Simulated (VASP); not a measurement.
Input of a VASP 6.6.1 run:

The input POSCAR:

```
TiRh
1.0
    3.0885255330      0.0000000000      0.0000000000
    0.0000000000      3.0885255330      0.0000000000
    0.0000000000      0.0000000000      3.0885255330
Ti Rh
1 1
Direct
    0.5000000000      0.5000000000      0.5000000000
    0.0000000000      0.0000000000      0.0000000000
```

File INCAR.step1:

```
ALGO = Normal
EDIFF = 1E-5
ENCUT = 550
GGA = PE
GGA_COMPAT = False
ISMEAR = -1
LASPH = True
LCHARG = False
LREAL = False
LWAVE = True
NBANDS = 20
NELM = 120
PREC = Accurate
SIGMA = 0.05
```

INCAR.step2

```
ALGO = Normal
EDIFF = 1E-6
ENCUT = 550
GGA_COMPAT = False
ISIF = 2
ISMEAR = -1
ISTART = 1
LASPH = True
LCHARG = False
LMIXTAU = True
LREAL = False
LWAVE = False
METAGGA = R2SCAN
NBANDS = 20
NELM = 120
PREC = Accurate
SIGMA = 0.05
```

Contents of KPOINTS:

```
k-points
0
Gamma
  7 7 7
```

Potentials or basis: VASP PAW PBE potentials, release 64 (Ti_sv, Rh_pv).

Launch:

```console
$ cat potpaw_PBE.64/Ti_sv/POTCAR potpaw_PBE.64/Rh_pv/POTCAR > POTCAR
$ cp INCAR.step1 INCAR
$ mpirun -np 1 vasp_std > vasp.out
$ cp INCAR.step2 INCAR
$ mpirun -np 1 vasp_std > vasp.out
```

(1) What does it give for the pressure?

(2) What does it give for the band gap on the k mesh?

Results:

(1) 0.8 GPa.

(2) zero (an odd number of electrons rules out a gap without spin polarisation).

Caveat: the PAW data sets were made with another functional, which shifts forces and pressure a little.

The r2SCAN single point behind this (2 atoms in its input) took 72 s of wall time on one MPI rank of Intel Xeon 8259CL. The host was shared, so the time is rough.
